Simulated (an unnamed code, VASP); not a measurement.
# Cross-check of RbHO between VASP and the unnamed code

Wanted: the spread between two codes on one cell, functional and k mesh. The cell is taken from a series of runs on this material, whose earlier steps may have relaxed, scaled, displaced or heated it; both programs get it as it stands.

Method: plane waves, with VASP 6.6.1 beside it; LDA, in the unnamed code.

### 1. The structure

Symmetry: Cmc2_1, No. 36, orthorhombic system. The conventional cell has a = 4.118 Å, b = 10.788 Å, c = 4.203 Å, α = 90.00°, β = 90.00°, γ = 90.00°. Nearest to Rb lie 4 H at 2.80 to 2.82 Å and 7 O at 2.87 to 3.23 Å. H has 2 O at 1.00 to 1.90 Å and 2 H at 2.20 Å and 4 Rb at 2.80 to 2.82 Å nearest. Nearest to O lie 3 H at 1.00 to 3.13 Å and 7 Rb at 2.87 to 3.23 Å. Farther neighbours and most contacts between anions are not listed.

### 2. The unnamed code: G0W0 gap, LDA

The unnamed code runs on its default PAW (the set named soft_2) files.

Quasiparticle shifts depend on high empty states and on the cores, so they are the hardest test of two PAW sets.

Contents of input.yaml:

```yaml
crystal:
  lattice:
    - [4.1177926, -10.78808962, 0.0]
    - [2.0588963, 5.39404481, 0.0]
    - [0.0, 0.0, 8.40537466]
  atoms:
    - { symbol: Rb, position: [0.3187812484, 0.3624375033, 0.1333944757] }
    - { symbol: Rb, position: [0.1812187516, 0.6375624967, 0.3833944757] }
    - { symbol: H, position: [0.4850665103, 0.0298669794, 0.200587635] }
    - { symbol: H, position: [0.0149334897, 0.9701330206, 0.450587635] }
    - { symbol: O, position: [0.453641947, 0.092716106, 0.1137138943] }
    - { symbol: O, position: [0.046358053, 0.907283894, 0.3637138943] }
    - { symbol: Rb, position: [0.3187812484, 0.3624375033, 0.6333944757] }
    - { symbol: Rb, position: [0.1812187516, 0.6375624967, 0.8833944757] }
    - { symbol: H, position: [0.4850665103, 0.0298669794, 0.700587635] }
    - { symbol: H, position: [0.0149334897, 0.9701330206, 0.950587635] }
    - { symbol: O, position: [0.453641947, 0.092716106, 0.6137138943] }
    - { symbol: O, position: [0.046358053, 0.907283894, 0.8637138943] }
    - { symbol: Rb, position: [0.8187812484, 0.3624375033, 0.1333944757] }
    - { symbol: Rb, position: [0.6812187516, 0.6375624967, 0.3833944757] }
    - { symbol: H, position: [0.9850665103, 0.0298669794, 0.200587635] }
    - { symbol: H, position: [0.5149334897, 0.9701330206, 0.450587635] }
    - { symbol: O, position: [0.953641947, 0.092716106, 0.1137138943] }
    - { symbol: O, position: [0.546358053, 0.907283894, 0.3637138943] }
    - { symbol: Rb, position: [0.8187812484, 0.3624375033, 0.6333944757] }
    - { symbol: Rb, position: [0.6812187516, 0.6375624967, 0.8833944757] }
    - { symbol: H, position: [0.9850665103, 0.0298669794, 0.700587635] }
    - { symbol: H, position: [0.5149334897, 0.9701330206, 0.950587635] }
    - { symbol: O, position: [0.953641947, 0.092716106, 0.6137138943] }
    - { symbol: O, position: [0.546358053, 0.907283894, 0.8637138943] }
kpoints:
  mp_grid: { grid: [2, 4, 1] }
hamiltonian:
  xc: lda
scf:
  occupations: { method: fixed }
gw:
  n_empty_bands: 392
  ecut_chi: 60.0
  qp_bands: [v1, c1]
  qp_kpoints: band_edges
  screening: { model: contour_deformation }
```

The run is started by

```sh
$ dft run input.yaml --threads 8 --pin off --max-ram 36864MiB --backend cpu --events-out ev --progress --plain --runs-dir out
```

Numbers of over 12 decimals in the logs are rounded to 6 here.

Output:

```text
Engine: dft, aarch64-unknown-linux-gnu
Pseudopotentials: kind: paw
Pseudopotential: Rb, paw, valence charge 9, recommended cutoff 420 eV (normal), Rb.paw
Pseudopotential: H, paw, valence charge 1, recommended cutoff 420 eV (normal), H.paw
Pseudopotential: O, paw, valence charge 6, recommended cutoff 420 eV (normal), O.paw
Functional definition: SPW92
  exchange = slater_x
  correlation = pw_c
Crystal: 24 atoms, lattice volume = 373.393 Å³
Basis set: ecut = 420 eV, 7297 PW (Γ)
Bands: 88, of which v1, the nominal top of the filled ones, is band 64 counted from 1 (63 counted from 0)
Symmetry: 8 space group operations
Space group: Cmc21 (ITA 36), of the structure as read, at distance tolerance 7.2e-5 Å
k-points: 6 of 8
Non-local potential: Rb, projectors of the file, l = 0: 3, l = 1: 2, l = 2: 2
Non-local potential: H, projectors of the file, l = 0: 2, l = 1: 1
Non-local potential: O, projectors of the file, l = 0: 2, l = 1: 2, l = 2: 1
PAW form: soft (Blöchl's): semilocal exchange-correlation on the pseudo side does not see the compensation charge
PAW frozen core: Rb, regenerated for the run's functional, and the local potential with it (the file was generated under x = pbe(κ = 0.804, μ = 0.219515), c = pbe(β = 0.066725))
PAW frozen core: O, regenerated for the run's functional, and the local potential with it (the file was generated under x = pbe(κ = 0.804, μ = 0.219515), c = pbe(β = 0.066725))
PAW one-centre angular grid: Rb, 110 points (default); XC on 64 Gauss nodes
PAW one-centre angular grid: H, 110 points (default); XC on 64 Gauss nodes
PAW one-centre angular grid: O, 110 points (default); XC on 64 Gauss nodes
Initial density: superposition of atomic densities (neutral atoms: chi_scale 0, normalization atom), corrected by the library's trained network
Initial wavefunctions: pseudopotential atomic-orbital guess
Functional: x = slater, c = lda
SCF iter   1: F=—  HF=-29945.664982 eV  |F-HF|=—  |Δ(HF+E_count)|=         —  Δρ=1.06e-2  dr2=3.93e-1  ethr=1.77e-3  ⟨swp⟩=5.3  Hψ=1994  notcnv=0  defer=125
preconditioner: auto → Resta (q_TF=auto, 2.282 Å⁻¹)  ε∞=3.1  [insulator: Δε(μ)=3.116 eV  Ē_g=13.987 eV  n_scr=68 (ndim 8)  ℏωp=20.3 eV  f_vac=0.044  ε∞_Penn≈3.1]
SCF iter   2: F=—  HF=-29945.575240 eV  |F-HF|=—  |Δ(HF+E_count)|=   8.97e-2  Δρ=4.77e-3  dr2=3.97e-2  ethr=3.07e-4  ⟨swp⟩=2.0  Hψ=897  notcnv=0  defer=130
SCF iter   3: F=—  HF=-29945.565208 eV  |F-HF|=—  |Δ(HF+E_count)|=   1.00e-2  Δρ=1.98e-3  dr2=1.17e-2  ethr=3.10e-5  ⟨swp⟩=2.0  Hψ=782  notcnv=0  defer=132
SCF iter   4: F=—  HF=-29945.562761 eV  |F-HF|=—  |Δ(HF+E_count)|=   2.45e-3  Δρ=8.65e-4  dr2=2.26e-3  ethr=9.14e-6  ⟨swp⟩=1.3  Hψ=437  notcnv=0  defer=132
SCF iter   5: F=—  HF=-29945.562272 eV  |F-HF|=—  |Δ(HF+E_count)|=   4.89e-4  Δρ=2.07e-4  dr2=1.04e-4  ethr=1.77e-6  ⟨swp⟩=2.0  Hψ=576  notcnv=0  defer=112
SCF iter   6: F=—  HF=-29945.562253 eV  |F-HF|=—  |Δ(HF+E_count)|=   1.86e-5  Δρ=2.39e-5  dr2=2.57e-6  ethr=8.11e-8  ⟨swp⟩=2.5  Hψ=756  notcnv=0  defer=99
SCF iter   7: F=-29945.562253 eV  HF=-29945.562253 eV  |F-HF|=6.40e-10  |Δ(HF+E_count)|=   2.14e-7  Δρ=3.04e-6  dr2=2.57e-8  ethr=7.81e-11  ⟨swp⟩=16.5  Hψ=3783  notcnv=0
SCF 1 converged in 7 iterations: F = -29945.562253 eV  dr2 = 2.57e-8
  greatest PAW one-centre occupation: 0.973 electrons in one spin orbital (limit 2), on the Rb atom at site 19 (counted from 0), in its partial waves of l = 0
NSCF: frozen V_eff on 6 k-points
G₀W₀ screening: q 1/6
[... further progress lines ...]
NSCF: frozen V_eff on 1 k-points
NSCF: frozen V_eff on 1 k-points
[...]
SCF converged after 7 iterations
Free energy (F): -29945.562253 eV
Harris-Foulkes:  -29945.562253 eV  (|F-HF|=6.40e-10)
Internal energy: -29945.562253 eV  (E = F + TS)
E sigma→0 (E₀):  -29945.562253 eV
Fermi energy:    3.665986 eV
--- Per-component energies (eV) ---
  E_band       = -709.949715
  E_kinetic    = 3047.909009
  E_local      = -7225.067331  (includes V_loc(G=0)·N_el)
  E_nonlocal   = 1831.263469
  E_hartree    = 2094.157657
  E_xc         = -1687.607297
  E_vxc        = -1935.051602  (∫ρ·V_xc dr)
  E_paw        = -21368.996142  (= ΣΔE_a)
  E_vpaw       = -617.337337  (= ΣTr[D̂ρ^β])
  E_aug_tail   = 0.010800  (compensation charges beyond the density's cutoff)
  E_ewald      = -6640.177863
  E_core_change = 2.945445  (= ΣΔE_core)
  E_smearing   = -0.000000  (= −TS)
  E_closure    = 0.000000  (closes the sum)
  Σ components = -29945.562253   (vs F -29945.562253, Δ=0.00e0)
--- Band table (eV; the first three rows and the last of 6) ---
  k-point 0: bands = [... 60 lower, 3.3880, 3.3972, 3.3972, 3.6660, 6.9863, 8.7582, 9.4194, 9.4194, ... 20 higher]
  k-point 1: bands = [... 60 lower, 3.3346, 3.3346, 3.3420, 3.3947, 8.2977, 9.0117, 9.2792, 9.3888, ... 20 higher]
  k-point 2: bands = [... 60 lower, 3.2971, 3.3972, 3.3972, 3.6483, 8.6580, 8.8536, 9.4662, 9.4662, ... 20 higher]
  k-point 5: bands = [... 60 lower, 3.3346, 3.3346, 3.3420, 3.3420, 9.0117, 9.0117, 9.2792, 9.2792, ... 20 higher]
--- G₀W₀: contour deformation, 5 samples at zero and on the imaginary axis and 1 off it, 8 q-points, 392 empty bands' worth ---
  eigenvalues of the whole cell's RPA ε∞ on this k-mesh (on a slab, of 1 + 4πα/V) = 2.6064, 2.6504, 2.6585; static W/v taken at q = 0 is 0.375789
  bands read: the sum over 456 bands ends inside a degenerate multiplet in 4 slots, whose members it reads at an even weight; the widest, k=3: bands 455 to 458 (counted from 1) at 2/4 each
  gw.qp_kpoints: band_edges: 6 of 6 stored k-points solved, in 1 pass; an edge of the gap read off the rows below is read off those points alone
    ik  band        ε_KS         Σx   Σc(E_QP)       V_xc       Z   E_QP_lin       E_QP  E_QP is
     0    64      3.6660   -25.2016     4.6597   -19.5886  0.7603     2.6968     2.7126  root
     0    65      6.9863    -5.8860    -3.3579   -10.5065  0.8563     8.2638     8.2489  root
     1    64      3.3947   -24.5035     4.5402   -18.9854  0.7613     2.3997     2.4169  root
     1    65      8.2977    -7.3632    -3.2357   -12.0080  0.8424     9.7291     9.7068  root
     2    64      3.6483   -25.1877     4.6806   -19.5537  0.7595     2.6790     2.6949  root
     2    65      8.6580    -4.0637    -3.4219    -8.8895  0.8547    10.0840    10.0619  root
     3    64      3.3947   -24.5035     4.5402   -18.9854  0.7613     2.3997     2.4169  root
     3    65      8.2977    -7.3632    -3.2357   -12.0080  0.8424     9.7291     9.7067  root
     4    64      3.6610   -25.2107     4.6697   -19.5881  0.7600     2.6923     2.7081  root
     4    65      7.7115    -6.6743    -3.2915   -11.3047  0.8489     9.0689     9.0504  root
     5    64      3.3420   -24.3082     4.5665   -18.7430  0.7599     2.3251     2.3434  root
     5    65      9.0117    -6.4736    -3.3260   -11.2574  0.8405    10.4962    10.4693  root
```

Run time: 84 s. Hardware: 8 threads of Arm Neoverse V1, shared host; peak memory 6.7 GiB.

Reading the cycles: dr2 is the Hartree energy of the density residual (eV), the measure of convergence; HF is the Harris–Foulkes estimate of the energy, which meets the free energy F at convergence.

(Part 1 of 2 ends here.)

[Lines on the potential files, build, host, timing and source positions are cut from VASP's logs without a mark.]

[Logs are printed without paths, hosts, clocks, repeated set-up lines and the standing remarks that a program may print on its own settings, such as how far it seeks lower states.]

[Hosts, paths, dates, database ids (printed as entryN), source tags and the programs' standing remarks are cut or masked in the printed files.]

[VASP runs that did not converge can be left out without a line of their own.]
